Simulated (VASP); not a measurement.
# HgPt (P4/mmm) in VASP: further runs

The runs below take HgPt through single point, with r2SCAN.

Everything below comes from runs of VASP 6.6.1. Logs are shortened: lines on timing, memory, paths and dates and some standing lists are left out, and cuts for length are marked.

## (1) The cell of the first run

The structure is tetragonal, space group P4/mmm (No. 123). Conventional cell: a = 2.882 Å, b = 2.882 Å, c = 3.710 Å, α = 90.00°, β = 90.00°, γ = 90.00°. Within 3.8 Å of Hg (site symmetry 4/mmm) lie 8 Pt at 2.76 Å and 6 Hg at 2.88 to 3.71 Å. Pt (site symmetry 4/mmm) has 8 Hg at 2.76 Å and 6 Pt at 2.88 to 3.71 Å within 3.8 Å.

## (2) Single point, r2SCAN (strain -0.030 along x and y, -0.030 along z)

Input file POSCAR:

```
HgPt
1.0
    2.8818700000      0.0000000000      0.0000000000
    0.0000000000      2.8818700000      0.0000000000
    0.0000000000      0.0000000000      3.7102500000
Hg Pt
1 1
Direct
    0.0000000000      0.0000000000      0.0000000000
    0.5000000000      0.5000000000      0.5000000000
```

Input file INCAR.step1:

```
SYSTEM = HgPt
  ALGO = Normal
  EDIFF = 1E-4
  ENCUT = 520
  GGA = PE
  ISMEAR = 0
  LASPH = .True.
  LCHARG = .False.
  LREAL = .False.
  LWAVE = .True.
  NBANDS = 18
  NELM = 60
  PREC = Accurate
  SIGMA = 0.15
```

Input file INCAR.step2:

```
SYSTEM = HgPt
  ALGO = Normal
  EDIFF = 1E-6
  ENCUT = 520
  ISIF = 2
  ISMEAR = 0
  ISTART = 1
  LASPH = .True.
  LCHARG = .True.
  LELF = .True.
  LMIXTAU = .True.
  LREAL = .False.
  LVHAR = .True.
  LWAVE = .False.
  METAGGA = R2SCAN
  NBANDS = 18
  NELM = 60
  PREC = Accurate
  SIGMA = 0.15
```

Input file KPOINTS:

```
k-points
0
Gamma
  16 16 12
  0 0 0
```

Potentials or basis: VASP PAW PBE potentials, release 64 (Hg, Pt).

Started as:

```console
> cat potpaw_PBE.64/Hg/POTCAR potpaw_PBE.64/Pt/POTCAR > POTCAR
> cp INCAR.step1 INCAR
> mpirun -np 1 vasp_std > vasp.out
> cp INCAR.step2 INCAR
> mpirun -np 1 vasp_std > vasp.out
```

OUTCAR:

```text
SYSTEM = HgPt
   EDIFF = 1E-6
   ENCUT = 520
   ISIF = 2
   ISMEAR = 0
   ISTART = 1
   LASPH = .True.
   LREAL = .False.
   METAGGA = R2SCAN
   NELM = 60
   PREC = Accurate

 ion  position               nearest neighbor table
   1  0.000  0.000  0.000-   2 2.76   2 2.76   2 2.76   2 2.76   2 2.76   2 2.76   2 2.76   2 2.76

   2  0.500  0.500  0.500-   1 2.76   1 2.76   1 2.76   1 2.76   1 2.76   1 2.76   1 2.76   1 2.76

  LATTYP: Found a simple tetragonal cell.
 ALAT       =     2.8818700000
 C/A-ratio  =     1.2874453046

  Lattice vectors:

 A1 = (   2.8818700000,   0.0000000000,   0.0000000000)
 A2 = (   0.0000000000,   2.8818700000,   0.0000000000)
 A3 = (   0.0000000000,   0.0000000000,   3.7102500000)

Analysis of symmetry for initial positions (statically):
=====================================================================
 Subroutine PRICEL returns:
 Original cell was already a primitive cell.

 Routine SETGRP: Setting up the symmetry group for a
 simple tetragonal supercell.

 Subroutine GETGRP returns: Found 16 space group operations
 (whereof 16 operations were pure point group operations)
 out of a pool of 16 trial point group operations.

The static configuration has the point symmetry D_4h.

Analysis of symmetry for dynamics (positions and initial velocities):
=====================================================================
 Subroutine PRICEL returns:
 Original cell was already a primitive cell.

 Routine SETGRP: Setting up the symmetry group for a
 simple tetragonal supercell.

 Subroutine GETGRP returns: Found 16 space group operations
 (whereof 16 operations were pure point group operations)
 out of a pool of 16 trial point group operations.

The dynamic configuration has the point symmetry D_4h.

 Subroutine INISYM returns: Found 16 space group operations
 (whereof 16 operations are pure point group operations),
 and found     1 'primitive' translations

----------------------------------------------------------------------------------------

                                     Primitive cell

  volume of cell :      30.8143

  direct lattice vectors                    reciprocal lattice vectors
     2.881870000  0.000000000  0.000000000     0.346996915  0.000000000  0.000000000
     0.000000000  2.881870000  0.000000000     0.000000000  0.346996915  0.000000000
     0.000000000  0.000000000  3.710250000     0.000000000  0.000000000  0.269523617

  length of vectors
     2.881870000  2.881870000  3.710250000     0.346996915  0.346996915  0.269523617

  position of ions in fractional coordinates (direct lattice)
     0.000000000  0.000000000  0.000000000
     0.500000000  0.500000000  0.500000000

  ion indices of the primitive-cell ions
   primitive index   ion index
                 1           1
                 2           2

----------------------------------------------------------------------------------------

 KPOINTS: k-points

Automatic generation of k-mesh.
 Grid dimensions read from file:
 generate k-points for:   16   16   12

 Generating k-lattice:

  Cartesian coordinates                     Fractional coordinates (reciprocal lattice)
     0.021687307  0.000000000  0.000000000     0.062500000  0.000000000  0.000000000
     0.000000000  0.021687307  0.000000000     0.000000000  0.062500000  0.000000000
     0.000000000  0.000000000  0.022460301     0.000000000  0.000000000  0.083333333

  Length of vectors
     0.021687307  0.021687307  0.022460301

  Shift w.r.t. Gamma in fractional coordinates (k-lattice)
     0.000000000  0.000000000  0.000000000

 Subroutine IBZKPT returns following result:
 ===========================================

 Found    315 irreducible k-points:

 Following reciprocal coordinates:
            Coordinates               Weight
  0.000000  0.000000  0.000000      1.000000
  0.062500  0.000000  0.000000      4.000000
  0.125000  0.000000  0.000000      4.000000
  0.187500  0.000000  0.000000      4.000000
  0.250000  0.000000  0.000000      4.000000
  0.312500  0.000000  0.000000      4.000000
[... 16 lines left out ...]
  0.437500  0.125000  0.000000      8.000000
  0.500000  0.125000  0.000000      4.000000
 [... further k-points ...]
   k-points           NKPTS =    315   k-points in BZ     NKDIM =    315   number of bands    NBANDS=     18
   number of dos      NEDOS =    301   number of ions     NIONS =      2
   total plane-waves  NPLWV =  16128
   dimension x,y,z NGX =    24 NGY =   24 NGZ =   28
   dimension x,y,z NGXF=    48 NGYF=   48 NGZF=   56
   ions per type =               1   1
   NGX,Y,Z   is equivalent  to a cutoff of  13.84, 13.84, 12.55 a.u.
   NGXF,Y,Z  is equivalent  to a cutoff of  27.69, 27.69, 25.09 a.u.
 SYSTEM =  HgPt
   PREC   = accura    normal or accurate (medium, high low for compatibility)
   ISTART =      1    job   : 0-new  1-cont  2-samecut
   ICHARG =      0    charge: 1-file 2-atom 10-const
   ISPIN  =      1    spin polarized calculation?
   LNONCOLLINEAR =      F non collinear calculations
   LSORBIT =      F    spin-orbit coupling
   LASPH  =      T    aspherical Exc in radial PAW
   ENCUT  =  520.0 eV  38.22 Ry    6.18 a.u.   5.36  5.36  6.90*2*pi/ulx,y,z
   NELM   =     60;   NELMIN=  2; NELMDL=  0     # of ELM steps
   EDIFF  = 0.1E-05   stopping-criterion for ELM
   LREAL  =      F    real-space projection
   EDIFFG = 0.1E-04   stopping-criterion for IOM
   NSW    =      0    number of steps for IOM
   IBRION =     -1    ionic relax: 0-MD 1-quasi-New 2-CG
   NFREE  =      0    steps in history (QN), initial steepest desc. (CG)
   ISIF   =      2    stress and relaxation
   ISYM   =      2    0-nonsym 1-usesym 2-fastsym
   POTIM  = 0.5000    time-step for ionic-motion
   TEBEG  =    0.0;   TEEND  =   0.0 temperature during run
   PSTRESS=    0.0 pullay stress
   NELECT =      22.0000    total number of electrons
   NUPDOWN=      -1.0000    fix difference up-down
   EMIN   =  10.00;   EMAX   =-10.00  energy-range for DOS
   EFERMI =   0.00;   METHOD = LEGACY
   ISMEAR =     0;   SIGMA  =   0.15  broadening in eV -4-tet -1-fermi 0-gaus
   EFERMI_NEDOS =   21; number of points for ismear=-14 and -15
   IALGO  =     38    algorithm
   IMIX   =      4    mixing-type and parameters
     AMIX     =   0.40;   BMIX     =  1.00
     AMIX_MAG =   1.60;   BMIX_MAG =  1.00
  volume/ion in A,a.u.               =      15.41       103.97
  Fermi-wavevector in a.u.,A,eV,Ry     =   1.463182  2.765013 29.128742  2.140902
  Thomas-Fermi vector in A             =   2.579307
   LORBIT       =      0    0 simple, 1 ext, 2 COOP (PROOUT), +10 PAW based schemes
   METAGGA = R2SCAN    functional components
   LHFCALC =     F    Hartree Fock is set to
   AEXX    =    0.0000 exact exchange contribution
   IVDW    =     0    specifies the selected vdW correction
   LEPSILON=     F    determine dielectric tensor
   LRPA    =     F    only Hartree local field effects (RPA)
 non-spin polarized calculation
 Gauss-broadening in eV      SIGMA  =   0.15
  energy-cutoff  :      520.00
  volume of cell :       30.81
 maximum number of plane-waves:       844
 NGX is ok and might be reduce to    24
   NGX = 11   NGY = 11   NGZ = 13

 number of electron      22.0000007 magnetization

 Free energy of the ion-electron system (eV)
  ---------------------------------------------------
  ext. energy  EPLUGINS =         0.00000000
  ---------------------------------------------------
  free energy    TOTEN  =      -100.38204889 eV

  energy without entropy =     -100.37661253  energy(sigma->0) =     -100.37933071

 E-fermi :   8.8113     XC(G=0): -14.4031

 val. band max:        8.7883913896   @ k =   0.3125   0.1875   0.5000
 cond. band min:       8.8162022107   @ k =   0.3125   0.2500   0.5000
 fundamental gap:      0.0278108212
 Fermi energy:         8.8113274808

 k-point     1 :       0.0000    0.0000    0.0000
  band No.  band energies     occupation
      1      -3.2840      2.00000
      2      -1.2965      2.00000
      3      -1.0957      2.00000
      4       0.7904      2.00000
      5       0.7904      2.00000
      6       1.6007      2.00000
[... 10 lines left out ...]
     17      26.4049      0.00000
     18      28.0415      0.00000

 k-point     2 :       0.0625    0.0000    0.0000
  band No.  band energies     occupation
      1      -3.1855      2.00000
      2      -1.2493      2.00000
      3      -1.0457      2.00000
      4       0.7545      2.00000
      5       0.8094      2.00000
      6       1.5668      2.00000
[... 10 lines left out ...]
     17      26.6647      0.00000
     18      27.6355      0.00000

 k-point     3 :       0.1250    0.0000    0.0000
  band No.  band energies     occupation
      1      -2.8976      2.00000
      2      -1.1300      2.00000
      3      -0.8809      2.00000
      4       0.6537      2.00000
      5       0.8642      2.00000
      6       1.4716      2.00000
[... 10 lines left out ...]
     17      26.3707      0.00000
     18      27.4389      0.00000

 k-point     4 :       0.1875    0.0000    0.0000
  band No.  band energies     occupation
      1      -2.4462      2.00000
      2      -0.9663      2.00000
      3      -0.5910      2.00000
      4       0.5067      2.00000
      5       0.9487      2.00000
      6       1.3322      2.00000
[... 375 lines left out ...]
      4       0.2577      2.00000
      5       0.8363      2.00000
      6       1.6009      2.00000
[... 10 lines left out ...]
     17      23.5610      0.00000
     18      25.2392      0.00000

 k-point    23 :       0.4375    0.1250    0.0000
  band No.  band energies     occupation
      1      -0.4328      2.00000
      2      -0.1658      2.00000
      3       0.0437      2.00000
      4       0.2123      2.00000
      5       0.8189      2.00000
      6       2.2733      2.00000
[... 10 lines left out ...]
     17      22.3901      0.00000
     18      24.4058      0.00000

 k-point    24 :       0.5000    0.1250    0.0000
  band No.  band energies     occupation
      1      -0.3493      2.00000
      2      -0.1967      2.00000
      3       0.0757      2.00000
      4       0.2026      2.00000
      5       0.8117      2.00000
      6       2.6331      2.00000
[... 10 lines left out ...]
     17      22.7717      0.00000
     18      23.9932      0.00000

 [... further k-points ...]

------------------------ aborting loop because EDIFF is reached ----------------------------------------

  FORCE on cell =-STRESS in cart. coord.  units (eV):
  Direction    XX          YY          ZZ          XY          YZ          ZX
  --------------------------------------------------------------------------------------
  -------------------------------------------------------------------------------------
  Total        6.5518658      6.5518658      6.8740222      0.0000000     -0.0000000      0.0000000
  in kB      340.6619503    340.6619503    357.4123578      0.0000000     -0.0000000      0.0000000
  external PRESSURE =     346.2454195 kB  Pullay stress =       0.0000000 kB

 VOLUME and BASIS-vectors are now :
 -----------------------------------------------------------------------------
  energy-cutoff  :      520.00
  volume of cell :       30.81
      direct lattice vectors                 reciprocal lattice vectors
     2.881870000  0.000000000  0.000000000     0.346996915  0.000000000  0.000000000
     0.000000000  2.881870000  0.000000000     0.000000000  0.346996915  0.000000000
     0.000000000  0.000000000  3.710250000     0.000000000  0.000000000  0.269523617

 POSITION                                       TOTAL-FORCE (eV/Angst)
 -----------------------------------------------------------------------------------
      0.00000      0.00000      0.00000         0.000000      0.000000      0.000000
      1.44094      1.44094      1.85512         0.000000      0.000000      0.000000
 -----------------------------------------------------------------------------------
    total drift:                                0.000000      0.000000     -0.000000

  FREE ENERGIE OF THE ION-ELECTRON SYSTEM (eV)
  ---------------------------------------------------
  free  energy   TOTEN  =      -100.3820488889 eV

  energy  without entropy=     -100.3766125289  energy(sigma->0) =     -100.37933071
```

It took 2.5 min on 1 thread of Intel Xeon 6975P-C (Granite Rapids), shared host; peak memory 0.3 GiB.

Results:

```yaml
Free_energy: -100.3820 eV
Pressure: 34.6 GPa
Band_gap_on_the_k_mesh: zero (bands 11 and 12 overlap by 4.51 eV)
```

Levels at points of the mesh, in eV from the Fermi level:
| k point | band 7 | band 8 | band 9 | band 10 | band 11 | band 12 | band 13 | band 14 | band 15 | band 16 |
| --- | --- | --- | --- | --- | --- | --- | --- | --- | --- | --- |
| (0.00, 0.00, 0.00) | -4.74 | -3.60 | -1.43 | -1.43 | -1.20 | 1.49 | 8.01 | 9.08 | 9.08 | 15.31 |
| (0.50, 0.00, 0.00) | -4.93 | -4.78 | -3.83 | -3.04 | -2.18 | 0.92 | 9.78 | 11.15 | 11.34 | 12.16 |
| (0.50, 0.50, 0.00) | -1.79 | -1.78 | -1.78 | -0.47 | -0.47 | -0.07 | 4.97 | 6.25 | 10.22 | 10.96 |
| (0.00, 0.00, 0.50) | -6.98 | -5.41 | -2.96 | -2.80 | -2.80 | -1.43 | 15.19 | 15.19 | 15.39 | 15.67 |
| (0.50, 0.00, 0.50) | -4.27 | -2.35 | -1.92 | -1.65 | -1.43 | -1.32 | 3.30 | 3.77 | 14.14 | 14.45 |
| (0.50, 0.50, 0.50) | -5.44 | -5.44 | -2.15 | -0.06 | 2.15 | 5.98 | 6.52 | 6.52 | 6.79 | 6.79 |

Caveat: the cell differs from its parent crystal (strain -0.030 along x and y, -0.030 along z); the cell stands under pressure; the PAW data sets were made with another functional, which shifts forces and pressure a little; spin-orbit coupling is left out, which moves the levels of the heavy elements.

[end of part 1 of 2]

The gap in the log of VASP goes by the Fermi energy; the results here count the filled bands.